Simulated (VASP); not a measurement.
# Be2C (Fm-3m) in VASP: single point with LDA

Aim: the single point of Be2C with LDA.

All numbers are computed with VASP 6.6.1; they aren't measurements. Logs are shortened: lines on timing, memory, paths and dates and some standing lists are left out, and cuts for length are marked.

## (1) The cell of the first run

The structure is cubic, space group Fm-3m (No. 225). The conventional cell has a = 4.290 Å, b = 4.290 Å, c = 4.290 Å, α = 90.00°, β = 90.00°, γ = 90.00°. Within 2.5 Å of Be (site symmetry -43m) lie 4 C at 1.86 Å and 6 Be at 2.14 Å. C (site symmetry m-3m) has 8 Be at 1.86 Å within 2.5 Å.

## (2) Single point, LDA (6.58 Å³/atom)

INCAR

```
  PREC = Accurate
  ENCUT = 600
  EDIFF = 1E-6
  ISMEAR = 0
  SIGMA = 0.01
  LREAL = F
  LASPH = T
  NELM = 120
  ALGO = Normal
  ISIF = 2
  LWAVE = F
  LCHARG = F
  GGA = CA
  NBANDS = 11
  GGA_COMPAT = F
```

KPOINTS

```
Automatic mesh
0
Gamma
  12 12 12
```

POSCAR

```
Be2C
1.0
    0.0000000000      2.1447537047      2.1447537047
    2.1447537047      0.0000000000      2.1447537047
    2.1447537047      2.1447537047      0.0000000000
Be C
2 1
Direct
    0.2500000000      0.2500000000      0.2500000000
    0.7500000000      0.7500000000      0.7500000000
    0.0000000000      0.0000000000      0.0000000000
```

Potentials or basis: VASP PAW LDA potentials, release 64 (Be, C).

Launch:

```console
$ cat potpaw_LDA.64/Be/POTCAR potpaw_LDA.64/C/POTCAR > POTCAR
$ mpirun -np 1 vasp_std > vasp.out
```

OUTCAR:

```text
PREC = Accurate
   ENCUT = 600
   EDIFF = 1E-6
   ISMEAR = 0
   LREAL = F
   LASPH = T
   NELM = 120
   ISIF = 2
   GGA = CA

 ion  position               nearest neighbor table
   1  0.250  0.250  0.250-   3 1.86   3 1.86   3 1.86   3 1.86   2 2.14   2 2.14   2 2.14   2 2.14
                             2 2.14   2 2.14
   2  0.750  0.750  0.750-   3 1.86   3 1.86   3 1.86   3 1.86   1 2.14   1 2.14   1 2.14   1 2.14
                             1 2.14   1 2.14
   3  0.000  0.000  0.000-   1 1.86   2 1.86   2 1.86   2 1.86   2 1.86   1 1.86   1 1.86   1 1.86

  LATTYP: Found a face centered cubic cell.
 ALAT       =     4.2895074094

  Lattice vectors:

 A1 = (   0.0000000000,   2.1447537047,   2.1447537047)
 A2 = (   2.1447537047,   0.0000000000,   2.1447537047)
 A3 = (   2.1447537047,   2.1447537047,   0.0000000000)

Analysis of symmetry for initial positions (statically):
=====================================================================
 Subroutine PRICEL returns:
 Original cell was already a primitive cell.

 Routine SETGRP: Setting up the symmetry group for a
 face centered cubic supercell.

 Subroutine GETGRP returns: Found 48 space group operations
 (whereof 48 operations were pure point group operations)
 out of a pool of 48 trial point group operations.

The static configuration has the point symmetry O_h .

Analysis of symmetry for dynamics (positions and initial velocities):
=====================================================================
 Subroutine PRICEL returns:
 Original cell was already a primitive cell.

 Routine SETGRP: Setting up the symmetry group for a
 face centered cubic supercell.

 Subroutine GETGRP returns: Found 48 space group operations
 (whereof 48 operations were pure point group operations)
 out of a pool of 48 trial point group operations.

The dynamic configuration has the point symmetry O_h .

 Subroutine INISYM returns: Found 48 space group operations
 (whereof 48 operations are pure point group operations),
 and found     1 'primitive' translations

----------------------------------------------------------------------------------------

                                     Primitive cell

  volume of cell :      19.7316

  direct lattice vectors                    reciprocal lattice vectors
     0.000000000  2.144753705  2.144753705    -0.233127001  0.233127001  0.233127001
     2.144753705  0.000000000  2.144753705     0.233127001 -0.233127001  0.233127001
     2.144753705  2.144753705  0.000000000     0.233127001  0.233127001 -0.233127001

  length of vectors
     3.033139777  3.033139777  3.033139777     0.403787811  0.403787811  0.403787811

  position of ions in fractional coordinates (direct lattice)
     0.250000000  0.250000000  0.250000000
     0.750000000  0.750000000  0.750000000
     0.000000000  0.000000000  0.000000000

  ion indices of the primitive-cell ions
   primitive index   ion index
                 1           1
                 2           2
                 3           3

----------------------------------------------------------------------------------------

 KPOINTS: Automatic mesh

Automatic generation of k-mesh.
 Grid dimensions read from file:
 generate k-points for:   12   12   12

 Generating k-lattice:

  Cartesian coordinates                     Fractional coordinates (reciprocal lattice)
    -0.019427250  0.019427250  0.019427250     0.083333333  0.000000000  0.000000000
     0.019427250 -0.019427250  0.019427250     0.000000000  0.083333333  0.000000000
     0.019427250  0.019427250 -0.019427250     0.000000000  0.000000000  0.083333333

  Length of vectors
     0.033648984  0.033648984  0.033648984

  Shift w.r.t. Gamma in fractional coordinates (k-lattice)
     0.000000000  0.000000000  0.000000000

 Subroutine IBZKPT returns following result:
 ===========================================

 Found     72 irreducible k-points:

 Following reciprocal coordinates:
            Coordinates               Weight
  0.000000  0.000000  0.000000      1.000000
  0.083333  0.000000  0.000000      8.000000
  0.166667  0.000000  0.000000      8.000000
  0.250000  0.000000  0.000000      8.000000
  0.333333  0.000000  0.000000      8.000000
  0.416667  0.000000  0.000000      8.000000
[... 16 lines left out ...]
  0.500000  0.166667  0.000000     24.000000
 -0.416667  0.166667  0.000000     24.000000
 [... further k-points ...]
   k-points           NKPTS =     72   k-points in BZ     NKDIM =     72   number of bands    NBANDS=     11
   number of dos      NEDOS =    301   number of ions     NIONS =      3
   total plane-waves  NPLWV =  13824
   dimension x,y,z NGX =    24 NGY =   24 NGZ =   24
   dimension x,y,z NGXF=    48 NGYF=   48 NGZF=   48
   ions per type =               2   1
   NGX,Y,Z   is equivalent  to a cutoff of  13.15, 13.15, 13.15 a.u.
   NGXF,Y,Z  is equivalent  to a cutoff of  26.31, 26.31, 26.31 a.u.
 SYSTEM =  unknown system
   PREC   = accura    normal or accurate (medium, high low for compatibility)
   ISTART =      0    job   : 0-new  1-cont  2-samecut
   ICHARG =      2    charge: 1-file 2-atom 10-const
   ISPIN  =      1    spin polarized calculation?
   LNONCOLLINEAR =      F non collinear calculations
   LSORBIT =      F    spin-orbit coupling
   LASPH  =      T    aspherical Exc in radial PAW
   ENCUT  =  600.0 eV  44.10 Ry    6.64 a.u.   6.06  6.06  6.06*2*pi/ulx,y,z
   NELM   =    120;   NELMIN=  2; NELMDL= -5     # of ELM steps
   EDIFF  = 0.1E-05   stopping-criterion for ELM
   LREAL  =      F    real-space projection
   EDIFFG = 0.1E-04   stopping-criterion for IOM
   NSW    =      0    number of steps for IOM
   IBRION =     -1    ionic relax: 0-MD 1-quasi-New 2-CG
   NFREE  =      0    steps in history (QN), initial steepest desc. (CG)
   ISIF   =      2    stress and relaxation
   ISYM   =      2    0-nonsym 1-usesym 2-fastsym
   POTIM  = 0.5000    time-step for ionic-motion
   TEBEG  =    0.0;   TEEND  =   0.0 temperature during run
   PSTRESS=    0.0 pullay stress
   NELECT =       8.0000    total number of electrons
   NUPDOWN=      -1.0000    fix difference up-down
   EMIN   =  10.00;   EMAX   =-10.00  energy-range for DOS
   EFERMI =   0.00;   METHOD = LEGACY
   ISMEAR =     0;   SIGMA  =   0.01  broadening in eV -4-tet -1-fermi 0-gaus
   EFERMI_NEDOS =   21; number of points for ismear=-14 and -15
   IALGO  =     38    algorithm
   IMIX   =      4    mixing-type and parameters
     AMIX     =   0.40;   BMIX     =  1.00
     AMIX_MAG =   1.60;   BMIX_MAG =  1.00
  volume/ion in A,a.u.               =       6.58        44.39
  Fermi-wavevector in a.u.,A,eV,Ry     =   1.211669  2.289723 19.975288  1.468142
  Thomas-Fermi vector in A             =   2.347177
   LORBIT       =      0    0 simple, 1 ext, 2 COOP (PROOUT), +10 PAW based schemes
   GGA     = CA    functional components
   LHFCALC =     F    Hartree Fock is set to
   AEXX    =    0.0000 exact exchange contribution
   IVDW    =     0    specifies the selected vdW correction
   LEPSILON=     F    determine dielectric tensor
   LRPA    =     F    only Hartree local field effects (RPA)
 non-spin polarized calculation
 Gauss-broadening in eV      SIGMA  =   0.01
  energy-cutoff  :      600.00
  volume of cell :       19.73
 maximum number of plane-waves:       684
   NGX = 13   NGY = 13   NGZ = 13

 number of electron       8.0000000 magnetization

 Free energy of the ion-electron system (eV)
  ---------------------------------------------------
  ext. energy  EPLUGINS =         0.00000000
  ---------------------------------------------------
  free energy    TOTEN  =       -19.43079330 eV

  energy without entropy =      -19.43079330  energy(sigma->0) =      -19.43079330

 E-fermi :   7.9444     XC(G=0): -11.6330

 val. band max:        7.7970550480   @ k =   0.0000   0.0000   0.0000
 cond. band min:       8.9882011976   @ k =   0.5000   0.5000   0.0000
 fundamental gap:      1.1911461497
 Fermi energy:         7.9444098668

 k-point     1 :       0.0000    0.0000    0.0000
  band No.  band energies     occupation
      1      -7.2689      2.00000
      2       7.7971      2.00000
      3       7.7971      2.00000
      4       7.7971      2.00000
      5      11.8718      0.00000
      6      11.8718      0.00000
      7      11.8718      0.00000
      8      14.9753      0.00000
      9      21.0334      0.00000
     10      21.0334      0.00000
     11      21.0334      0.00000

 k-point     2 :       0.0833    0.0000    0.0000
  band No.  band energies     occupation
      1      -7.1574      2.00000
      2       6.8029      2.00000
      3       7.5669      2.00000
      4       7.5669      2.00000
      5      12.2037      0.00000
      6      12.2037      0.00000
      7      12.5596      0.00000
      8      15.1919      0.00000
      9      20.2338      0.00000
     10      20.2338      0.00000
     11      21.3395      0.00000

 k-point     3 :       0.1667    0.0000    0.0000
  band No.  band energies     occupation
      1      -6.8250      2.00000
      2       4.9039      2.00000
      3       7.0787      2.00000
      4       7.0787      2.00000
      5      12.8692      0.00000
      6      12.8692      0.00000
      7      13.5362      0.00000
      8      15.8015      0.00000
      9      19.2572      0.00000
     10      19.2572      0.00000
     11      22.2089      0.00000
[... 267 lines left out ...]
 k-point    23 :       0.5000    0.1667    0.0000
  band No.  band energies     occupation
      1      -4.2529      2.00000
      2      -0.3570      2.00000
      3       4.4914      2.00000
      4       4.8478      2.00000
      5      12.3013      0.00000
      6      14.8734      0.00000
      7      16.5124      0.00000
      8      17.6221      0.00000
      9      20.8182      0.00000
     10      22.6227      0.00000
     11      25.2814      0.00000

 k-point    24 :      -0.4167    0.1667    0.0000
  band No.  band energies     occupation
      1      -4.1063      2.00000
      2      -0.5826      2.00000
      3       4.1114      2.00000
      4       5.1827      2.00000
      5      12.5803      0.00000
      6      14.5707      0.00000
      7      16.4718      0.00000
      8      18.6312      0.00000
      9      20.8594      0.00000
     10      21.2517      0.00000
     11      25.1276      0.00000

 [... further k-points ...]

------------------------ aborting loop because EDIFF is reached ----------------------------------------

  FORCE on cell =-STRESS in cart. coord.  units (eV):
  Direction    XX          YY          ZZ          XY          YZ          ZX
  --------------------------------------------------------------------------------------
  -------------------------------------------------------------------------------------
  Total       -0.3289214     -0.3289214     -0.3289214     -0.0000000      0.0000000     -0.0000000
  in kB      -26.7079428    -26.7079428    -26.7079428     -0.0000000      0.0000000     -0.0000000
  external PRESSURE =     -26.7079428 kB  Pullay stress =       0.0000000 kB

 VOLUME and BASIS-vectors are now :
 -----------------------------------------------------------------------------
  energy-cutoff  :      600.00
  volume of cell :       19.73
      direct lattice vectors                 reciprocal lattice vectors
     0.000000000  2.144753705  2.144753705    -0.233127001  0.233127001  0.233127001
     2.144753705  0.000000000  2.144753705     0.233127001 -0.233127001  0.233127001
     2.144753705  2.144753705  0.000000000     0.233127001  0.233127001 -0.233127001

 POSITION                                       TOTAL-FORCE (eV/Angst)
 -----------------------------------------------------------------------------------
      1.07238      1.07238      1.07238         0.000000      0.000000     -0.000000
      3.21713      3.21713      3.21713        -0.000000      0.000000      0.000000
      0.00000      0.00000      0.00000        -0.000000     -0.000000     -0.000000
 -----------------------------------------------------------------------------------
    total drift:                               -0.000000     -0.000000      0.000000

  FREE ENERGIE OF THE ION-ELECTRON SYSTEM (eV)
  ---------------------------------------------------
  free  energy   TOTEN  =       -19.4307933035 eV

  energy  without entropy=      -19.4307933035  energy(sigma->0) =      -19.43079330
```

It took 5.7 s on 1 thread of Intel Xeon Platinum 8488C (Sapphire Rapids), shared host; peak memory 0.13 GiB.

Results:

```yaml
Free_energy: -19.4308 eV
Pressure: -2.7 GPa
Band_gap_on_the_k_mesh: 1.19 eV (least direct gap 4.07 eV)
```

A k mesh can miss the band edges.
